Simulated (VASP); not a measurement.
Li7Hg8 (a cell with a defect), 15 atoms in the cell. The cell holds a defect, 15 atoms: a = 6.533 Å, b = 6.533 Å, c = 6.533 Å, α = 90.00°, β = 90.00°, γ = 90.00°. 

```yaml
Program: VASP 6.6.1
Task: single point
Functional: PBE
Potentials_or_basis: VASP PAW PBE potentials, release 64 (Li_sv, Hg)
Cutoff: 520 eV
k_mesh: 2 × 2 × 2
Occupations: fermi-dirac, width 0.1 eV
Spin: no spin polarisation
Dipole_correction: no
Further_INCAR_settings: LREAL = Auto; ALGO = Fast; EDIFF = 1e-07; NBANDS = 72
```

Potentials or basis: VASP PAW PBE potentials, release 64 (Li_sv, Hg).

Launch:

```sh
$ cat potpaw_PBE.64/Li_sv/POTCAR potpaw_PBE.64/Hg/POTCAR > POTCAR
$ mpirun -np 1 vasp_std > vasp.out
```

Hardware: 1 thread of Intel(R) Xeon(R) Platinum 8488C (Sapphire Rapids), on a shared host.

Problem. How long does it take, and how much memory?

Solution. Wall time 8.9 min on 1 thread of Intel(R) Xeon(R) Platinum 8488C (Sapphire Rapids), with other jobs on the host, peak memory 0.41 GiB. Counts: scf iterations 62, k points 8.
